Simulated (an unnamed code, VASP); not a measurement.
# Cross-check of TaC (Tantalcarbide) between VASP and the unnamed code, part 2 of 2

Wanted: the spread between two codes on one cell, functional and k mesh.

VASP 6.6.1 and the unnamed code.

So far: Starting point; the unnamed code: relaxation of cell and atoms, PBEsol, spin-orbit coupling.

### Step 3. VASP: relaxation of cell and atoms, PBEsol, spin-orbit coupling

Level of this step: PBEsol, spin-orbit coupling; plane waves and PAW (Ta_pv, C) (VASP).

The same cell, functional, mesh and smearing now go to VASP, with its own data sets and cutoff.

Lines of VASP's logs that name or quote its potential files are left out.

Input file INCAR:

```
SYSTEM = TaC
PREC = Accurate
ENCUT = 520
EDIFF = 1E-06
NELM = 100
ISMEAR = 1
SIGMA = 0.1
LREAL = .FALSE.
ALGO = Normal
GGA = PS
LNONCOLLINEAR = .TRUE.
MAGMOM = 0 0 0 0 0 0
NBANDS = 26
GGA_COMPAT = .FALSE.
LASPH = .TRUE.
LSORBIT = .TRUE.
LMAXMIX = 4
LORBIT = 11
LWAVE = .FALSE.
LCHARG = .FALSE.
KPAR = 2
IBRION = 2
NSW = 50
ISIF = 3
EDIFFG = -0.01
```

Input file POSCAR:

```
TaC
1.0
    0.0000000000      2.2270000000      2.2270000000
    2.2270000000      0.0000000000      2.2270000000
    2.2270000000      2.2270000000      0.0000000000
Ta C
1 1
Direct
    0.0000000000      0.0000000000      0.0000000000
    0.5000000000      0.5000000000      0.5000000000
```

Input file KPOINTS:

```
Automatic mesh
0
Gamma
8 8 8
0 0 0
```

PAW data sets: Ta_pv and C (PBE family, release 64).

Command:

```sh
mpirun -np 2 vasp_ncl
```

Numbers of over 12 decimals in the logs are rounded to 6 here.

Output:

```text
[banner, memory and clock lines left out]
running    2 mpi-ranks, on    1 nodes
 distrk:  each k-point on    1 cores,    2 groups
 distr:  one band on    1 cores,    1 groups

 POSCAR found type information on POSCAR TaC
 POSCAR found :  2 types and       2 ions
|                                                                             |
|               ----> ADVICE to this user running VASP <----                  |
|                                                                             |
|     You enforced a specific xc type in the INCAR file but a different       |
|     [... a line on the potential file left out ...]
|     I HOPE YOU KNOW WHAT YOU ARE DOING!                                     |
|                                                                             |

 LDA part: xc-table for (Slater+PW92), standard interpolation
 POSCAR, INCAR and KPOINTS ok, starting setup
 FFT: planning ... GRIDC
 FFT: planning ... GRID_SOFT
 FFT: planning ... GRID
 WAVECAR not read
 entering main loop
       N       E                     dE             d eps       ncg     rms          rms(c)
DAV:   1     0.115548461859E+03    0.11555E+03   -0.78615E+03  1508   0.119E+03
DAV:   2    -0.215576025167E+02   -0.13711E+03   -0.13053E+03  1778   0.358E+02
DAV:   3    -0.273567744549E+02   -0.57992E+01   -0.57000E+01  1850   0.681E+01
DAV:   4    -0.274218208796E+02   -0.65046E-01   -0.64874E-01  1714   0.739E+00
DAV:   5    -0.274223886933E+02   -0.56781E-03   -0.56757E-03  1750   0.662E-01    0.254E+01
DAV:   6    -0.242383458582E+02    0.31840E+01   -0.84345E+00  1680   0.264E+01    0.914E+00
DAV:   7    -0.242075320396E+02    0.30814E-01   -0.49708E-01  1644   0.593E+00    0.618E+00
DAV:   8    -0.241781703774E+02    0.29362E-01   -0.12521E-01  1656   0.268E+00    0.151E+00
DAV:   9    -0.241713963748E+02    0.67740E-02   -0.14917E-02  1692   0.800E-01    0.237E-01
DAV:  10    -0.241714005916E+02   -0.42168E-05   -0.11833E-03  1770   0.283E-01    0.204E-01
DAV:  11    -0.241713196833E+02    0.80908E-04   -0.22833E-04  1712   0.165E-01    0.148E-02
DAV:  12    -0.241713151202E+02    0.45631E-05   -0.16219E-05  1726   0.425E-02    0.918E-03
DAV:  13    -0.241713146440E+02    0.47619E-06   -0.92265E-07  1196   0.101E-02
   1 F= -.24171315E+02 E0= -.24171068E+02  d E =-.241713E+02  mag=    -0.0000    -0.0000    -0.0000
 curvature:   0.00 expect dE= 0.000E+00 dE for cont linesearch  0.000E+00
 trial: gam= 0.00000 g(F)=  0.151E-61 g(S)=  0.574E-02 ort = 0.000E+00 (trialstep = 0.100E+01)
 search vector abs. value=  0.574E-02
 bond charge predicted
       N       E                     dE             d eps       ncg     rms          rms(c)
DAV:   1    -0.241916584739E+02   -0.20343E-01   -0.80839E-01  1516   0.114E+01    0.182E+00
DAV:   2    -0.241727229923E+02    0.18935E-01   -0.33625E-02  1618   0.208E+00    0.685E-01
DAV:   3    -0.241675656951E+02    0.51573E-02   -0.84442E-03  1642   0.908E-01    0.135E-01
DAV:   4    -0.241672262044E+02    0.33949E-03   -0.10977E-03  1756   0.365E-01    0.972E-02
DAV:   5    -0.241672593898E+02   -0.33185E-04   -0.81854E-05  1866   0.839E-02    0.264E-02
DAV:   6    -0.241672554897E+02    0.39001E-05   -0.96368E-06  1712   0.255E-02    0.105E-02
DAV:   7    -0.241672551136E+02    0.37607E-06   -0.13915E-06  1386   0.951E-03
   2 F= -.24167255E+02 E0= -.24166986E+02  d E =0.405953E-02  mag=     0.0000    -0.0000    -0.0000
 trial-energy change:    0.004060  1 .order    0.004130   -0.005740    0.014001
 step:   0.2953(harm=  0.2908)  dis= 0.00000  next Energy=   -24.172164 (dE=-0.849E-03)
 bond charge predicted
       N       E                     dE             d eps       ncg     rms          rms(c)
DAV:   1    -0.241845346136E+02   -0.17279E-01   -0.40735E-01  1520   0.819E+00    0.129E+00
DAV:   2    -0.241749221442E+02    0.96125E-02   -0.17643E-02  1626   0.151E+00    0.475E-01
DAV:   3    -0.241724466380E+02    0.24755E-02   -0.37582E-03  1624   0.564E-01    0.137E-01
DAV:   4    -0.241721700170E+02    0.27662E-03   -0.85043E-04  1734   0.322E-01    0.684E-02
DAV:   5    -0.241721825115E+02   -0.12494E-04   -0.59327E-05  1844   0.708E-02    0.195E-02
DAV:   6    -0.241721766827E+02    0.58288E-05   -0.10948E-05  1734   0.258E-02    0.849E-03
DAV:   7    -0.241721765352E+02    0.14746E-06   -0.13530E-06  1318   0.874E-03
   3 F= -.24172177E+02 E0= -.24171924E+02  d E =-.861891E-03  mag=     0.0000    -0.0000     0.0000
 curvature:  -0.15 expect dE=-0.184E-07 dE for cont linesearch -0.184E-07
 trial: gam= 0.00000 g(F)=  0.136E-60 g(S)=  0.127E-06 ort =-0.270E-04 (trialstep = 0.859E+00)
 search vector abs. value=  0.127E-06
 reached required accuracy - stopping structural energy minimisation
```

OUTCAR, selected parts (step 3):

```text
ion  position               nearest neighbor table
   1  0.000  0.000  0.000-   2 2.23   2 2.23   2 2.23   2 2.23   2 2.23   2 2.23
   2  0.500  0.500  0.500-   1 2.23   1 2.23   1 2.23   1 2.23   1 2.23   1 2.23

  LATTYP: Found a face centered cubic cell.
 ALAT       =     4.4540000000

 Subroutine GETGRP returns: Found 48 space group operations
 (whereof 48 operations were pure point group operations)

The static configuration has the point symmetry O_h .

 Found     29 irreducible k-points:

   k-points           NKPTS =     29   k-points in BZ     NKDIM =     29   number of bands    NBANDS=     26

   dimension x,y,z NGX =    24 NGY =   24 NGZ =   24
   dimension x,y,z NGXF=    48 NGYF=   48 NGZF=   48

   ENCUT  =  520.0 eV  38.22 Ry    6.18 a.u.   5.86  5.86  5.86*2*pi/ulx,y,z

   NELECT =      15.0000    total number of electrons

 k-points in reciprocal lattice and weights: Automatic mesh
   0.00000000  0.00000000  0.00000000       0.002
   0.12500000  0.00000000  0.00000000       0.016
   0.25000000  0.00000000  0.00000000       0.016
   0.37500000  0.00000000  0.00000000       0.016
   0.50000000  0.00000000  0.00000000       0.008
   0.12500000  0.12500000  0.00000000       0.012
   0.25000000  0.12500000  0.00000000       0.047
   0.37500000  0.12500000  0.00000000       0.047
   0.50000000  0.12500000  0.00000000       0.047
[...]
-0.37500000  0.50000000  0.12500000       0.023
  -0.25000000  0.50000000  0.25000000       0.012

 average (electrostatic) potential at core
       1 -34.9740       2 -46.8486

 E-fermi :   8.5435

 k-point     1 :       0.0000    0.0000    0.0000
  band No.  band energies     occupation
    ...
     16       7.7265      1.00000
     17       7.9512      1.00000
     18       7.9512      1.00000
     19       7.9512      1.00000
     20       7.9512      1.00000
     21       8.9778     -0.00000
     22       8.9778     -0.00000
     23       8.9778     -0.00000
     24       8.9778     -0.00000
     25      14.9994      0.00000
    ...

 k-point     2 :       0.1250    0.0000    0.0000
  band No.  band energies     occupation
    ...
     14       5.8908      1.00000
     15       7.5648      1.00000
     16       7.5648      1.00000
     17       7.6337      1.00000
     18       7.6337      1.00000
     19       8.6499     -0.03054
     20       8.6499     -0.03054
     21      11.1857      0.00000
     22      11.1857      0.00000
     23      11.2018      0.00000
    ...

 k-point     3 :       0.2500    0.0000    0.0000
  band No.  band energies     occupation
    ...
     10       3.0571      1.00000
     11       4.1191      1.00000
     12       4.1191      1.00000
     13       4.2351      1.00000
     14       4.2351      1.00000
     15       8.6519     -0.03176
     16       8.6519     -0.03176
     17       8.7170     -0.01706
     18       8.7170     -0.01706
     19       9.3938     -0.00000
    ...

  Total        0.0013235      0.0013235      0.0013235      0.0000000      0.0000000     -0.0000000
  in kB        0.0965771      0.0965771      0.0965771      0.0000000      0.0000000     -0.0000000
  external PRESSURE =       0.0965771 kB  Pullay stress =       0.0000000 kB

  energy-cutoff  :      520.00
  volume of cell :       21.96
      direct lattice vectors                 reciprocal lattice vectors
    -0.000000000  2.222532853  2.222532853    -0.224968553  0.224968553  0.224968553
     2.222532853  0.000000000  2.222532853     0.224968553 -0.224968553  0.224968553
     2.222532853  2.222532853 -0.000000000     0.224968553  0.224968553 -0.224968553

 POSITION                                       TOTAL-FORCE (eV/Angst)
 -----------------------------------------------------------------------------------
      0.00000      0.00000      0.00000        -0.000000     -0.000000     -0.000000
      2.22253      2.22253      2.22253         0.000000      0.000000      0.000000
 -----------------------------------------------------------------------------------
    total drift:                                0.000000     -0.000000     -0.000000

  FREE ENERGIE OF THE ION-ELECTRON SYSTEM (eV)
  ---------------------------------------------------
  free  energy   TOTEN  =       -24.1721765352 eV

  energy  without entropy=      -24.1714177011  energy(sigma->0) =      -24.17192359

 reached required accuracy - stopping structural energy minimisation

 Spin-Orbit-Coupling matrix elements
 Ion:    1  E_soc:     -1.2967549
 Ion:    2  E_soc:     -0.0002226

 total charge
# of ion       s       p       d       tot
------------------------------------------
    1        0.305   6.280   2.414   8.999
    2        0.861   1.576   0.000   2.437
--------------------------------------------------
tot          1.165   7.856   2.414  11.435

 magnetization (x)
# of ion       s       p       d       tot
------------------------------------------
    1       -0.000   0.000  -0.000  -0.000
    2       -0.000   0.000   0.000   0.000
--------------------------------------------------
tot         -0.000   0.000  -0.000  -0.000

 magnetization (y)
# of ion       s       p       d       tot
------------------------------------------
    1        0.000   0.000   0.000   0.000
    2       -0.000   0.000   0.000  -0.000
--------------------------------------------------
tot          0.000   0.000   0.000   0.000

 magnetization (z)
# of ion       s       p       d       tot
------------------------------------------
    1       -0.000   0.000   0.000   0.000
    2        0.000   0.000   0.000   0.000
--------------------------------------------------
tot         -0.000   0.000   0.000   0.000

[... 3 further parts left out ...]
```

CONTCAR:

```
TaC
   1.00000000000000
    -0.0000000000000000    2.2225328525375589    2.2225328525375589
     2.2225328525375589    0.0000000000000000    2.2225328525375589
     2.2225328525375589    2.2225328525375589   -0.0000000000000000
  Ta              C
     1     1
Direct
     0.0000000000000000    0.0000000000000000    0.0000000000000000
     0.5000000000000000    0.5000000000000000    0.5000000000000000
```

This run has no spin polarisation. Its electron count is odd, so without a moment it is a metal by construction.

### Step 4. Comparison

Known differences besides the PAW data sets themselves: spin-orbit coupling enters by fully relativistic files in the unnamed code and inside the spheres in VASP; both relaxations stop at a tolerance, which leaves soft axes loose, and VASP keeps its plane-wave basis; the data sets hold 17 valence electrons in the unnamed code (fully relativistic PAW (standard-fr) files) and 15 in VASP; the cutoff is 420 eV in the unnamed code and 520 eV in VASP; the unnamed code makes its cores anew for this functional, VASP keeps those of its PBE data sets; the unnamed code adds a Pulay correction to the stress that steers its cell, VASP none. Total energies have different zeros and are not compared.

Both answers:

```tsv
quantity	unnamed code	VASP	difference
volume (Å³)	21.85	21.96	-0.47 %
edge a after relaxation, in the typed setting (Å)	3.138	3.143	-0.15 %
```

The walks stopped with 0.00 GPa left in the unnamed code and 0.01 GPa in VASP; each walk ends within a tolerance, so the volume difference is uncertain by about these residues over the bulk modulus, most in soft cells.

### Step 5. Results

| Quantity | Value |
| --- | --- |
| difference in volume (relaxation of cell and atoms, PBEsol, spin-orbit coupling) | -0.47 % |

In words: The difference in volume is -0.47 % (relaxation of cell and atoms, PBEsol, spin-orbit coupling), within the 1.2 % picked in this series as the mark of a large difference, as far as the stopping tolerances let one tell. Differences of this kind measure data sets and numerical settings, not the functional's error against experiment.

[Lines on the potential files, build, host, timing and source positions are cut from VASP's logs without a mark.]

[Logs are printed without paths, hosts, clocks, repeated set-up lines and the standing remarks that a program may print on its own settings, such as how far it seeks lower states.]

[Hosts, paths, dates, database ids (printed as entryN), source tags and the programs' standing remarks are cut or masked in the printed files.]
